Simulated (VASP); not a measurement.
# SF6 (Im-3m) in VASP: further runs

SF6 is run at these levels: PBEsol; tasks: single point.

All numbers are computed with VASP 6.6.1; they aren't measurements. Logs are shortened: lines on timing, memory, paths and dates and some standing lists are left out, and cuts for length are marked.

## 1. The cell of the first run

Symmetry: Im-3m, No. 229, cubic system. The conventional cell has a = 5.747 Å, b = 5.747 Å, c = 5.747 Å, α = 90.00°, β = 90.00°, γ = 90.00°. Within 2.1 Å of S (site symmetry m-3m) lie 6 F at 1.58 Å. Within 2.1 Å of F (site symmetry 4mm) lie 1 S at 1.58 Å.

## 2. Single point, PBEsol

INCAR reads:

```
SYSTEM = SF6
  PREC = Accurate
  ENCUT = 520
  EDIFF = 1E-6
  ISMEAR = 0
  SIGMA = 0.01
  LREAL = .False.
  LASPH = .True.
  NELM = 100
  ALGO = Normal
  ISIF = 2
  LWAVE = .False.
  LCHARG = .False.
  GGA = PS
  NBANDS = 33
```

KPOINTS reads:

```
Automatic mesh
0
Gamma
  3 3 3
  0 0 0
```

POSCAR reads:

```
SF6
1.0
   -2.8735050000      2.8735050000      2.8735050000
    2.8735050000     -2.8735050000      2.8735050000
    2.8735050000      2.8735050000     -2.8735050000
S F
1 6
Direct
    0.0000000000      0.0000000000      0.0000000000
    0.7256270000      0.7256270000      0.0000000000
    0.2743730000      0.2743730000      0.0000000000
    0.0000000000      0.2743730000      0.2743730000
    0.0000000000      0.7256270000      0.7256270000
    0.7256270000      0.0000000000      0.7256270000
    0.2743730000      0.0000000000      0.2743730000
```

Potentials or basis: VASP PAW PBE potentials, release 64 (S, F).

Run with:

```
$ cat potpaw_PBE.64/S/POTCAR potpaw_PBE.64/F/POTCAR > POTCAR
$ mpirun -np 1 vasp_std > vasp.out
```

OUTCAR:

```text
SYSTEM = SF6
   PREC = Accurate
   ENCUT = 520
   EDIFF = 1E-6
   ISMEAR = 0
   LREAL = .False.
   LASPH = .True.
   NELM = 100
   ISIF = 2
   GGA = PS

 ion  position               nearest neighbor table
   1  0.000  0.000  0.000-   2 1.58   3 1.58   4 1.58   5 1.58   6 1.58   7 1.58
   2  0.726  0.726  0.000-   1 1.58
   3  0.274  0.274  0.000-   1 1.58
   4  0.000  0.274  0.274-   1 1.58
   5  0.000  0.726  0.726-   1 1.58
   6  0.726  0.000  0.726-   1 1.58
   7  0.274  0.000  0.274-   1 1.58

  LATTYP: Found a body centered cubic cell.
 ALAT       =     5.7470100000

  Lattice vectors:

 A1 = (  -2.8735050000,   2.8735050000,   2.8735050000)
 A2 = (   2.8735050000,  -2.8735050000,   2.8735050000)
 A3 = (   2.8735050000,   2.8735050000,  -2.8735050000)

Analysis of symmetry for initial positions (statically):
=====================================================================
 Subroutine PRICEL returns:
 Original cell was already a primitive cell.

 Routine SETGRP: Setting up the symmetry group for a
 body centered cubic supercell.

 Subroutine GETGRP returns: Found 48 space group operations
 (whereof 48 operations were pure point group operations)
 out of a pool of 48 trial point group operations.

The static configuration has the point symmetry O_h .

Analysis of symmetry for dynamics (positions and initial velocities):
=====================================================================
 Subroutine PRICEL returns:
 Original cell was already a primitive cell.

 Routine SETGRP: Setting up the symmetry group for a
 body centered cubic supercell.

 Subroutine GETGRP returns: Found 48 space group operations
 (whereof 48 operations were pure point group operations)
 out of a pool of 48 trial point group operations.

The dynamic configuration has the point symmetry O_h .

 Subroutine INISYM returns: Found 48 space group operations
 (whereof 48 operations are pure point group operations),
 and found     1 'primitive' translations

----------------------------------------------------------------------------------------

                                     Primitive cell

  volume of cell :      94.9065

  direct lattice vectors                    reciprocal lattice vectors
    -2.873505000  2.873505000  2.873505000     0.000000000  0.174003525  0.174003525
     2.873505000 -2.873505000  2.873505000     0.174003525  0.000000000  0.174003525
     2.873505000  2.873505000 -2.873505000     0.174003525  0.174003525  0.000000000

  length of vectors
     4.977056656  4.977056656  4.977056656     0.246078145  0.246078145  0.246078145

  position of ions in fractional coordinates (direct lattice)
     0.000000000  0.000000000  0.000000000
     0.725627000  0.725627000  0.000000000
     0.274373000  0.274373000  0.000000000
     0.000000000  0.274373000  0.274373000
     0.000000000  0.725627000  0.725627000
     0.725627000  0.000000000  0.725627000
     0.274373000  0.000000000  0.274373000

  ion indices of the primitive-cell ions
   primitive index   ion index
                 1           1
                 2           2
                 3           3
                 4           4
                 5           5
                 6           6
                 7           7

----------------------------------------------------------------------------------------

 KPOINTS: Automatic mesh

Automatic generation of k-mesh.
 Grid dimensions read from file:
 generate k-points for:    3    3    3

 Generating k-lattice:

  Cartesian coordinates                     Fractional coordinates (reciprocal lattice)
     0.000000000  0.058001175  0.058001175     0.333333333  0.000000000  0.000000000
     0.058001175  0.000000000  0.058001175     0.000000000  0.333333333  0.000000000
     0.058001175  0.058001175  0.000000000     0.000000000  0.000000000  0.333333333

  Length of vectors
     0.082026048  0.082026048  0.082026048

  Shift w.r.t. Gamma in fractional coordinates (k-lattice)
     0.000000000  0.000000000  0.000000000

 Subroutine IBZKPT returns following result:
 ===========================================

 Found      4 irreducible k-points:

 Following reciprocal coordinates:
            Coordinates               Weight
  0.000000  0.000000  0.000000      1.000000
  0.333333  0.000000  0.000000     12.000000
  0.333333  0.333333  0.000000      8.000000
 -0.333333  0.333333  0.333333      6.000000
   k-points           NKPTS =      4   k-points in BZ     NKDIM =      4   number of bands    NBANDS=     33
   number of dos      NEDOS =    301   number of ions     NIONS =      7
   total plane-waves  NPLWV =  64000
   dimension x,y,z NGX =    40 NGY =   40 NGZ =   40
   dimension x,y,z NGXF=    80 NGYF=   80 NGZF=   80
   ions per type =               1   6
   NGX,Y,Z   is equivalent  to a cutoff of  13.36, 13.36, 13.36 a.u.
   NGXF,Y,Z  is equivalent  to a cutoff of  26.72, 26.72, 26.72 a.u.
 SYSTEM =  SF6
   PREC   = accura    normal or accurate (medium, high low for compatibility)
   ISTART =      0    job   : 0-new  1-cont  2-samecut
   ICHARG =      2    charge: 1-file 2-atom 10-const
   ISPIN  =      1    spin polarized calculation?
   LNONCOLLINEAR =      F non collinear calculations
   LSORBIT =      F    spin-orbit coupling
   LASPH  =      T    aspherical Exc in radial PAW
   ENCUT  =  520.0 eV  38.22 Ry    6.18 a.u.   9.25  9.25  9.25*2*pi/ulx,y,z
   NELM   =    100;   NELMIN=  2; NELMDL= -5     # of ELM steps
   EDIFF  = 0.1E-05   stopping-criterion for ELM
   LREAL  =      F    real-space projection
   EDIFFG = 0.1E-04   stopping-criterion for IOM
   NSW    =      0    number of steps for IOM
   IBRION =     -1    ionic relax: 0-MD 1-quasi-New 2-CG
   NFREE  =      0    steps in history (QN), initial steepest desc. (CG)
   ISIF   =      2    stress and relaxation
   ISYM   =      2    0-nonsym 1-usesym 2-fastsym
   POTIM  = 0.5000    time-step for ionic-motion
   TEBEG  =    0.0;   TEEND  =   0.0 temperature during run
   PSTRESS=    0.0 pullay stress
   NELECT =      48.0000    total number of electrons
   NUPDOWN=      -1.0000    fix difference up-down
   EMIN   =  10.00;   EMAX   =-10.00  energy-range for DOS
   EFERMI =   0.00;   METHOD = LEGACY
   ISMEAR =     0;   SIGMA  =   0.01  broadening in eV -4-tet -1-fermi 0-gaus
   EFERMI_NEDOS =   21; number of points for ismear=-14 and -15
   IALGO  =     38    algorithm
   IMIX   =      4    mixing-type and parameters
     AMIX     =   0.40;   BMIX     =  1.00
     AMIX_MAG =   1.60;   BMIX_MAG =  1.00
  volume/ion in A,a.u.               =      13.56        91.49
  Fermi-wavevector in a.u.,A,eV,Ry     =   1.304337  2.464840 23.147539  1.701296
  Thomas-Fermi vector in A             =   2.435280
   LORBIT       =      0    0 simple, 1 ext, 2 COOP (PROOUT), +10 PAW based schemes
   GGA     = PS    functional components
   LHFCALC =     F    Hartree Fock is set to
   AEXX    =    0.0000 exact exchange contribution
   IVDW    =     0    specifies the selected vdW correction
   LEPSILON=     F    determine dielectric tensor
   LRPA    =     F    only Hartree local field effects (RPA)
 non-spin polarized calculation
 Gauss-broadening in eV      SIGMA  =   0.01
  energy-cutoff  :      520.00
  volume of cell :       94.91
 maximum number of plane-waves:      2587
 NGX is ok and might be reduce to    40
   NGX = 19   NGY = 19   NGZ = 19

 number of electron      48.0000042 magnetization

 Free energy of the ion-electron system (eV)
  ---------------------------------------------------
  ext. energy  EPLUGINS =         0.00000000
  ---------------------------------------------------
  free energy    TOTEN  =       -28.83639231 eV

  energy without entropy =      -28.83639231  energy(sigma->0) =      -28.83639231

 E-fermi :  -3.5615     XC(G=0):  -8.4278

 val. band max:       -3.6202823100   @ k =   0.0000   0.0000   0.0000
 cond. band min:       2.6092462709   @ k =   0.0000   0.0000   0.0000
 fundamental gap:      6.2295285809
 Fermi energy:        -3.5615064357

 k-point     1 :       0.0000    0.0000    0.0000
  band No.  band energies     occupation
      1     -29.1938      2.00000
      2     -25.8419      2.00000
      3     -25.8419      2.00000
      4     -25.8419      2.00000
      5     -24.5557      2.00000
      6     -24.5557      2.00000
[... 25 lines left out ...]
     32      12.9578      0.00000
     33      13.0063      0.00000

 k-point     2 :       0.3333    0.0000    0.0000
  band No.  band energies     occupation
      1     -29.1612      2.00000
      2     -25.9183      2.00000
      3     -25.8885      2.00000
      4     -25.8455      2.00000
      5     -24.5435      2.00000
      6     -24.4897      2.00000
[... 25 lines left out ...]
     32      12.1852      0.00000
     33      13.1713      0.00000

 k-point     3 :       0.3333    0.3333    0.0000
  band No.  band energies     occupation
      1     -29.1452      2.00000
      2     -25.9139      2.00000
      3     -25.9139      2.00000
      4     -25.8899      2.00000
      5     -24.4964      2.00000
      6     -24.4964      2.00000
[... 25 lines left out ...]
     32      11.7745      0.00000
     33      13.7294      0.00000

 k-point     4 :      -0.3333    0.3333    0.3333
  band No.  band energies     occupation
      1     -29.1543      2.00000
      2     -25.9084      2.00000
      3     -25.8495      2.00000
      4     -25.8495      2.00000
      5     -24.5850      2.00000
      6     -24.5301      2.00000
[... 25 lines left out ...]
     32      10.9171      0.00000
     33      12.5280      0.00000

------------------------ aborting loop because EDIFF is reached ----------------------------------------

  FORCE on cell =-STRESS in cart. coord.  units (eV):
  Direction    XX          YY          ZZ          XY          YZ          ZX
  --------------------------------------------------------------------------------------
  -------------------------------------------------------------------------------------
  Total        1.2802488      1.2802488      1.2802488      0.0000000     -0.0000000      0.0000000
  in kB       21.6127036     21.6127036     21.6127036      0.0000000     -0.0000000      0.0000000
  external PRESSURE =      21.6127036 kB  Pullay stress =       0.0000000 kB

 VOLUME and BASIS-vectors are now :
 -----------------------------------------------------------------------------
  energy-cutoff  :      520.00
  volume of cell :       94.91
      direct lattice vectors                 reciprocal lattice vectors
    -2.873505000  2.873505000  2.873505000     0.000000000  0.174003525  0.174003525
     2.873505000 -2.873505000  2.873505000     0.174003525  0.000000000  0.174003525
     2.873505000  2.873505000 -2.873505000     0.174003525  0.174003525  0.000000000

 POSITION                                       TOTAL-FORCE (eV/Angst)
 -----------------------------------------------------------------------------------
      0.00000      0.00000      0.00000         0.000000     -0.000000      0.000000
      0.00000      0.00000      4.17019         0.000000     -0.000000     -0.262605
      0.00000      0.00000      1.57682         0.000000     -0.000000      0.262605
      1.57682      0.00000      0.00000         0.262605     -0.000000      0.000000
      4.17019      0.00000      0.00000        -0.262605     -0.000000      0.000000
      0.00000      4.17019      0.00000         0.000000     -0.262605      0.000000
      0.00000      1.57682      0.00000         0.000000      0.262605      0.000000
 -----------------------------------------------------------------------------------
    total drift:                                0.000000      0.000000     -0.000000

  FREE ENERGIE OF THE ION-ELECTRON SYSTEM (eV)
  ---------------------------------------------------
  free  energy   TOTEN  =       -28.8363923050 eV

  energy  without entropy=      -28.8363923050  energy(sigma->0) =      -28.83639231
```

Run time: 18 s. Hardware: 1 thread of Intel Xeon Platinum 8259CL at 2.50GHz (Skylake/Cascade Lake), shared host; peak memory 0.22 GiB.

What came out:

```
Free energy            : -28.8364 eV
Pressure               : 2.2 GPa
Largest force          : 0.263 eV/Å
Band gap on the k mesh : 6.23 eV
```

Forces in eV/Å, atoms in the order of the input:
```
S    0.000  0.000  0.000
F    0.000  0.000 -0.263
F    0.000  0.000  0.263
F    0.263  0.000  0.000
F   -0.263  0.000  0.000
F    0.000 -0.263  0.000
F    0.000  0.263  0.000
```

Levels at points of the mesh, in eV from the valence-band top:
```
           k point  band 21  band 22  band 23  band 24  band 25  band 26  band 27  band 28
(0.00, 0.00, 0.00)    -1.13     0.00     0.00     0.00     6.23    10.67    12.04    12.04
```

Caveat: the k points lie up to 0.52 Å⁻¹ apart; this functional lacks dispersion, which holds the molecules together, so the pressure and a relaxed volume are unreliable; the PAW data sets were made with another functional, which shifts forces and pressure a little.

## 3. Single point, PBEsol

INCAR reads:

```
SYSTEM = SF6
PREC = Accurate ; ENCUT = 520
EDIFF = 1E-6 ; ISMEAR = 0
SIGMA = 0.01 ; LREAL = .False.
LASPH = .True. ; NELM = 100
ALGO = Normal ; ISIF = 2
LWAVE = .False. ; LCHARG = .False.
GGA = PS ; NBANDS = 33
```

KPOINTS reads:

```
regular mesh
0
Gamma
  6 6 6
  0 0 0
```

POSCAR is that of step 2.

Potentials or basis: VASP PAW PBE potentials, release 64 (S, F).

Run with:

```
$ cat potpaw_PBE.64/S/POTCAR potpaw_PBE.64/F/POTCAR > POTCAR
$ mpirun -np 1 vasp_std > vasp.out
```

Run time: 44 s. Hardware: 1 thread of Intel Xeon Platinum 8259CL at 2.50GHz (Skylake/Cascade Lake), shared host; peak memory 0.23 GiB.

Results (log left out):

| Quantity | Value |
| --- | --- |
| Free energy | -28.8367 eV |
| Pressure | 2.2 GPa |
| Largest force | 0.263 eV/Å |
| Band gap on the k mesh | 6.23 eV |

Forces in eV/Å, atoms in the order of the input:
```
S    0.000  0.000  0.000
F    0.000  0.000 -0.263
F    0.000  0.000  0.263
F    0.263  0.000  0.000
F   -0.263  0.000  0.000
F    0.000 -0.263  0.000
F    0.000  0.263  0.000
```

Levels at points of the mesh, in eV from the valence-band top:
```csv
k point,band 21,band 22,band 23,band 24,band 25,band 26,band 27,band 28
"(0.00, 0.00, 0.00)",-1.13,0.00,0.00,0.00,6.23,10.67,12.04,12.04
"(0.50, 0.00, 0.00)",-1.11,-0.19,-0.12,-0.10,7.21,11.04,11.25,12.10
"(0.50, 0.50, 0.50)",-1.09,-0.06,-0.06,-0.06,6.75,11.93,11.93,11.93
```

Caveat: this functional lacks dispersion, which holds the molecules together, so the pressure and a relaxed volume are unreliable; the PAW data sets were made with another functional, which shifts forces and pressure a little.
